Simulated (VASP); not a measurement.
## Beryllium: structure and properties in VASP

What structure and properties does r2SCAN + rVV10 give Beryllium, and how near are they to the measured ones? The steps: relaxing cell and atoms (r2SCAN + rVV10), second relaxation, single point with fields (r2SCAN + rVV10), bands along the symmetry lines (r2SCAN + rVV10), density of states (r2SCAN + rVV10), optical spectrum (r2SCAN + rVV10), zone-centre phonons (r2SCAN + rVV10) and self-consistent run (r2SCAN + rVV10), changed input. The start is a cell from a database of measured crystal structures.

Method: r2SCAN with rVV10; plane waves and PAW (Be), in VASP 6.6.1.

Experimental background.

For Be, hexagonal close-packed (crystalline beryllium, reference value from earlier work), “D retention and material defects probed using Raman microscopy in JET limiter samples and beryllium-based synthesized samples” (2021, arxiv:2109.15077) quotes earlier work: Raman mode (E2g) 455 cm⁻¹ [literature value quoted in the methods section; measurement temperature and sample not …].

### Step 1. Set-up

Before any relaxation, the start is as follows. It takes space group P6_3/mmc (No. 194, hexagonal). The conventional cell has a = 2.285 Å, b = 2.285 Å, c = 3.584 Å, α = 90.00°, β = 90.00°, γ = 120.00°. Nearest to Be lie 12 Be at 2.23 to 2.29 Å.

### Step 2. Relaxing cell and atoms (r2SCAN + rVV10)

Properties are meant for the cell that this level of theory prefers, so cell and atoms are relaxed first (ISIF = 3) until forces and stress are small; EDIFFG sets the threshold. r2SCAN adds the kinetic-energy density, costs more than a GGA and is run with LASPH. LUSE_VDW switches on a nonlocal correlation term for dispersion.

Contents of INCAR:

```
SYSTEM = Be
PREC = Accurate
ENCUT = 400
EDIFF = 1E-06
NELM = 100
ISMEAR = 1
SIGMA = 0.2
LREAL = .FALSE.
ALGO = Normal
METAGGA = R2SCAN
LUSE_VDW = .TRUE.
IVDW_NL = 2
BPARAM = 11.95
CPARAM = 0.0093
LASPH = .TRUE.
NBANDS = 8
LORBIT = 11
LWAVE = .FALSE.
LCHARG = .FALSE.
KPAR = 2
IBRION = 2
NSW = 60
ISIF = 3
EDIFFG = -0.01
```

Contents of POSCAR:

```
Be
1.0
    2.2853000000      0.0000000000      0.0000000000
   -1.1426500000      1.9791278553      0.0000000000
    0.0000000000      0.0000000000      3.5842000000
Be
2
Direct
    0.3333333333      0.6666666667      0.2500000000
    0.6666666667      0.3333333333      0.7500000000
```

Contents of KPOINTS:

```
Automatic mesh
0
Gamma
11 11 6
0 0 0
```

The projector-augmented-wave data sets are Be (PBE family, release 64).

On the command line:

```
$ mpirun -np 2 vasp_std
```

The program printed:

```text
[banner, memory and clock lines left out]
running    2 mpi-ranks, on    1 nodes
 distrk:  each k-point on    1 cores,    2 groups
 distr:  one band on    1 cores,    1 groups

 POSCAR found type information on POSCAR Be
 POSCAR found :  1 types and       2 ions
|                                                                             |
|               ----> ADVICE to this user running VASP <----                  |
|                                                                             |
|     You have switched on vdW-DFT.                                           |
|     This routine was written and supplied by Jiri Klimes. We recommend      |
|     that you carefully read and cite the following publications:            |
|       J. Klimes, D.R. Bowler, A. Michelides                                 |
|          J. Phys.: Cond Matt. 22 022201 (2010)                              |
|       J. Klimes, D.R. Bowler, A. Michelides                                 |
|          Phys. Rev. B. 83, 195131 (2011)                                    |
|     and references therein.                                                 |
|                                                                             |

|                                                                             |
|               ----> ADVICE to this user running VASP <----                  |
|                                                                             |
|     You enforced a specific xc type in the INCAR file but a different       |
|     [... a line on the potential file left out ...]
|     I HOPE YOU KNOW WHAT YOU ARE DOING!                                     |
|                                                                             |

 LDA part: xc-table for (None), standard interpolation
 POSCAR, INCAR and KPOINTS ok, starting setup
 FFT: planning ... GRIDC
 FFT: planning ... GRID_SOFT
 FFT: planning ... GRID
 WAVECAR not read
 entering main loop
       N       E                     dE             d eps       ncg     rms          rms(c)
Total rVV10 correction in eV:      0.0008357     4.2615524
Total rVV10 correction in eV:      0.0008357     4.2615524
DAV:   1    -0.613466860708E+01   -0.61347E+01   -0.16807E+03  1096   0.353E+02
DAV:   2    -0.892678213550E+01   -0.27921E+01   -0.27056E+01  1616   0.398E+01
DAV:   3    -0.893516959747E+01   -0.83875E-02   -0.83862E-02  1048   0.199E+00
DAV:   4    -0.893517363862E+01   -0.40411E-05   -0.40403E-05  1624   0.509E-02
DAV:   5    -0.893517363851E+01    0.10880E-09   -0.22764E-09  1064   0.193E-04    0.127E+00
Total rVV10 correction in eV:      0.0008545     4.2615524
Total rVV10 correction in eV:      0.0008545     4.2615524
DAV:   6    -0.865980704715E+01    0.27537E+00   -0.67611E-02  1160   0.187E+00    0.741E-01
Total rVV10 correction in eV:      0.0008863     4.2615524
Total rVV10 correction in eV:      0.0008863     4.2615524
DAV:   7    -0.865678450430E+01    0.30225E-02   -0.17277E-03  1360   0.351E-01    0.105E-01
Total rVV10 correction in eV:      0.0008971     4.2615524
Total rVV10 correction in eV:      0.0008971     4.2615524
DAV:   8    -0.865678569208E+01   -0.11878E-05   -0.40151E-05  1224   0.464E-02    0.146E-02
Total rVV10 correction in eV:      0.0008934     4.2615524
Total rVV10 correction in eV:      0.0008934     4.2615524
DAV:   9    -0.865678310221E+01    0.25899E-05   -0.13996E-06  1112   0.152E-02    0.198E-03
Total rVV10 correction in eV:      0.0008929     4.2615524
Total rVV10 correction in eV:      0.0008929     4.2615524
DAV:  10    -0.865678318849E+01   -0.86277E-07   -0.14196E-08   536   0.147E-03
Total rVV10 correction in eV:      0.0008929     4.2615524
Total rVV10 correction in eV:      0.0008929     4.2615524
Total rVV10 correction in eV:      0.0008929     4.2615524
Total rVV10 correction in eV:      0.0008929     4.2615524
   1 F= -.86567832E+01 E0= -.86562968E+01  d E =-.865678E+01
 curvature:   0.00 expect dE= 0.000E+00 dE for cont linesearch  0.000E+00
 trial: gam= 0.00000 g(F)=  0.825E-50 g(S)=  0.636E-02 ort = 0.000E+00 (trialstep = 0.100E+01)
 search vector abs. value=  0.636E-02
 bond charge predicted
       N       E                     dE             d eps       ncg     rms          rms(c)
Total rVV10 correction in eV:      0.0008807     4.2615524
Total rVV10 correction in eV:      0.0008807     4.2615524
DAV:   1    -0.866040939677E+01   -0.36263E-02   -0.11455E-02  1272   0.930E-01    0.441E-02
Total rVV10 correction in eV:      0.0008705     4.2615524
Total rVV10 correction in eV:      0.0008705     4.2615524
DAV:   2    -0.866049458010E+01   -0.85183E-04   -0.11736E-04  1288   0.836E-02    0.300E-02
Total rVV10 correction in eV:      0.0008466     4.2615524
Total rVV10 correction in eV:      0.0008466     4.2615524
DAV:   3    -0.866051954564E+01   -0.24966E-04   -0.25928E-05  1040   0.647E-02    0.693E-03
Total rVV10 correction in eV:      0.0008512     4.2615524
Total rVV10 correction in eV:      0.0008512     4.2615524
DAV:   4    -0.866051121545E+01    0.83302E-05   -0.11696E-06  1072   0.135E-02    0.793E-04
Total rVV10 correction in eV:      0.0008511     4.2615524
Total rVV10 correction in eV:      0.0008511     4.2615524
DAV:   5    -0.866051123209E+01   -0.16636E-07   -0.16483E-08   512   0.148E-03
Total rVV10 correction in eV:      0.0008510     4.2615524
Total rVV10 correction in eV:      0.0008510     4.2615524
Total rVV10 correction in eV:      0.0008510     4.2615524
Total rVV10 correction in eV:      0.0008510     4.2615524
   2 F= -.86605112E+01 E0= -.86600112E+01  d E =-.372804E-02
[...]
3 F= -.86606004E+01 E0= -.86600968E+01  d E =-.381718E-02
[...]
4 F= -.86606006E+01 E0= -.86600966E+01  d E =-.381737E-02
 curvature:  -0.58 expect dE=-0.149E-04 dE for cont linesearch -0.431E-06
 ZBRENT: bracketing found
 ZBRENT: accuracy reached
 trial: gam= 0.01488 g(F)=  0.116E-49 g(S)=  0.258E-04 ort =-0.688E-04 (trialstep = 0.104E+01)
 search vector abs. value=  0.252E-04
 bond charge predicted
       N       E                     dE             d eps       ncg     rms          rms(c)
Total rVV10 correction in eV:      0.0008434     4.2615524
Total rVV10 correction in eV:      0.0008434     4.2615524
DAV:   1    -0.866061544661E+01   -0.15176E-04   -0.13775E-04  1192   0.600E-02    0.357E-03
Total rVV10 correction in eV:      0.0008428     4.2615524
Total rVV10 correction in eV:      0.0008428     4.2615524
DAV:   2    -0.866061513632E+01    0.31029E-06   -0.75445E-07  1104   0.642E-03
Total rVV10 correction in eV:      0.0008420     4.2615524
Total rVV10 correction in eV:      0.0008420     4.2615524
Total rVV10 correction in eV:      0.0008421     4.2615524
Total rVV10 correction in eV:      0.0008421     4.2615524
   5 F= -.86606151E+01 E0= -.86600996E+01  d E =-.145773E-04
 trial-energy change:   -0.000015  1 .order   -0.000014   -0.000026   -0.000003
 step:   1.1750(harm=  1.1750)  dis= 0.00000  next Energy=    -8.660615 (dE=-0.146E-04)
 reached required accuracy - stopping structural energy minimisation
```

It took 38 s on 2 MPI ranks of AMD EPYC 7R43, shared host; peak memory 0.26 GiB; 74 s of CPU time.

The logs omit lines about the potential files and the build; timing stands in the text.

OUTCAR, selected parts (step 2):

```text
ion  position               nearest neighbor table
   1  0.333  0.667  0.250-   2 2.23   2 2.23   2 2.23   2 2.23   2 2.23   2 2.23
   2  0.667  0.333  0.750-   1 2.23   1 2.23   1 2.23   1 2.23   1 2.23   1 2.23

  LATTYP: Found a hexagonal cell.
 ALAT       =     2.2853000000
 C/A-ratio  =     1.5683717674

 Subroutine GETGRP returns: Found 24 space group operations
 (whereof 12 operations were pure point group operations)

The static configuration has the point symmetry D_3d.
 The point group associated with its full space group is D_6h.

 Found     64 irreducible k-points:

   k-points           NKPTS =     64   k-points in BZ     NKDIM =     64   number of bands    NBANDS=      8

   dimension x,y,z NGX =    16 NGY =   16 NGZ =   24
   dimension x,y,z NGXF=    32 NGYF=   32 NGZF=   48

   ENCUT  =  400.0 eV  29.40 Ry    5.42 a.u.   3.73  3.73  5.84*2*pi/ulx,y,z

   NELECT =       4.0000    total number of electrons

 k-points in reciprocal lattice and weights: Automatic mesh
   0.00000000  0.00000000  0.00000000       0.001
   0.09090909  0.00000000  0.00000000       0.008
   0.18181818  0.00000000  0.00000000       0.008
   0.27272727  0.00000000  0.00000000       0.008
   0.36363636  0.00000000  0.00000000       0.008
   0.45454545  0.00000000  0.00000000       0.008
   0.09090909  0.09090909  0.00000000       0.008
   0.18181818  0.09090909  0.00000000       0.017
   0.27272727  0.09090909  0.00000000       0.017
[...]
0.27272727  0.27272727  0.50000000       0.008
   0.36363636  0.27272727  0.50000000       0.008

 average (electrostatic) potential at core
       1 -33.2838       2 -33.2838

 E-fermi :   7.4818

 k-point     1 :       0.0000    0.0000    0.0000
  band No.  band energies     occupation
      1      -5.1131      2.00000
      2       2.3568      2.00000
      3       8.1508     -0.00002
      4      24.4949      0.00000
      5      24.4949      0.00000
      6      27.5151      0.00000
      7      27.5151      0.00000
    ...

 k-point     2 :       0.0909    0.0000    0.0000
  band No.  band energies     occupation
      1      -4.8560      2.00000
      2       2.6884      2.00000
      3       8.2369     -0.00000
      4      22.4441      0.00000
      5      23.1061      0.00000
      6      27.5016      0.00000
      7      28.1563      0.00000
    ...

 k-point     3 :       0.1818    0.0000    0.0000
  band No.  band energies     occupation
      1      -4.0840      2.00000
      2       3.6811      2.00000
      3       8.4360     -0.00000
      4      18.5099      0.00000
      5      21.0188      0.00000
      6      26.9373      0.00000
      7      27.0559      0.00000
    ...

  Total        0.0021391      0.0021391      0.0054081      0.0000000     -0.0000000      0.0000000
  in kB        0.2166345      0.2166345      0.5476897      0.0000000     -0.0000000      0.0000000
  external PRESSURE =       0.3269862 kB  Pullay stress =       0.0000000 kB

  energy-cutoff  :      400.00
  volume of cell :       15.82
      direct lattice vectors                 reciprocal lattice vectors
     2.262468222  0.000000000  0.000000000     0.441995158  0.255186024  0.000000000
    -1.131234111  1.959354955 -0.000000000     0.000000000  0.510372047 -0.000000000
    -0.000000000  0.000000000  3.568803037    -0.000000000  0.000000000  0.280205993

 POSITION                                       TOTAL-FORCE (eV/Angst)
 -----------------------------------------------------------------------------------
     -0.00000      1.30624      0.89220        -0.000000     -0.000000      0.000000
      1.13123      0.65312      2.67660         0.000000      0.000000     -0.000000
 -----------------------------------------------------------------------------------
    total drift:                                0.000000     -0.000000      0.000000

  FREE ENERGIE OF THE ION-ELECTRON SYSTEM (eV)
  ---------------------------------------------------
  free  energy   TOTEN  =        -8.6606151363 eV

  energy  without entropy=       -8.6590684265  energy(sigma->0) =       -8.66009957

 reached required accuracy - stopping structural energy minimisation

 total charge
# of ion       s       p       d       tot
------------------------------------------
    1        0.406   0.764   0.000   1.171
    2        0.406   0.764   0.000   1.171
--------------------------------------------------
tot          0.813   1.528   0.000   2.341

[... 3 further parts left out ...]
```

CONTCAR:

```
Be
   1.00000000000000
     2.2624682217809697    0.0000000000000000    0.0000000000000000
    -1.1312341108904849    1.9593549553478062   -0.0000000000000000
    -0.0000000000000000    0.0000000000000000    3.5688030366897467
  Be
     2
Direct
     0.3333333332999970    0.6666666667000030    0.2500000000000000
     0.6666666667000030    0.3333333332999970    0.7500000000000000
```

The k-mesh is coarse for a metal. The PAW data sets were made with PBE, which is usual practice but a small mismatch for other functionals. The run keeps the 24 symmetry operations of its start, so it cannot find a distortion of lower symmetry.

Relaxation path:

| step | energy less that of the first step (eV) | largest force (eV/Å) | pressure (GPa) | volume (Å³) |
| --- | --- | --- | --- | --- |
| 1 | 0.0000 | 0.0000 | -2.83 | 16.21 |
| 2 | -0.0037 | 0.0000 | -0.39 | 15.88 |
| 3 | -0.0038 | 0.0000 | 0.02 | 15.82 |
| 4 | -0.0038 | 0.0000 | 0.08 | 15.82 |
| 5 | -0.0038 | 0.0000 | 0.03 | 15.82 |

| conventional cell, symmetrised | before | after | change |
| --- | --- | --- | --- |
| a (Å) | 2.285 | 2.262 | -1.0 % |
| b (Å) | 2.285 | 2.262 | -1.0 % |
| c (Å) | 3.584 | 3.569 | -0.4 % |
| volume (Å³/atom) | 8.11 | 7.91 | -2.4 % |

Final coordinates:

```xyz
2
Lattice="2.2625 0.0000 0.0000 -1.1312 1.9594 0.0000 0.0000 0.0000 3.5688" Properties=species:S:1:pos:R:3 pbc="T T T"
Be    0.0000    1.3062    0.8922
Be    1.1312    0.6531    2.6766
```

Numbers from this step:

```yaml
electrons: 4
bands: 8
irreducible_k_points: 64
symmetry_operations: 24
free_energy_toten: -8.661 eV
energy_at_zero_smearing: -8.660 eV
fermi_energy: 7.482 eV
pressure: 0.03270 GPa
metallic: yes
scf_cycles_over_all_ionic_steps: 24
```

It ends with forces that vanish by symmetry and a pressure of 0.03 GPa. The volume lies -2.4 % from that of the database's start, which holds the thermal and zero-point expansion of its experiment.

[end of part 1 of 5]

[Lines on the potential files, build, host, timing and source positions are cut from VASP's logs without a mark.]

[Logs are printed without paths, hosts, clocks, repeated set-up lines and the standing remarks that a program may print on its own settings, such as how far it seeks lower states.]

[Hosts, paths, dates, database ids (printed as entryN), source tags and the programs' standing remarks are cut or masked in the printed files.]

[A measured line is paired with the nearest computed mode of its activity, which favours agreement.]

[In band tables of VASP the shares of atoms and orbitals are scaled to a sum of 1 inside the atoms' spheres.]
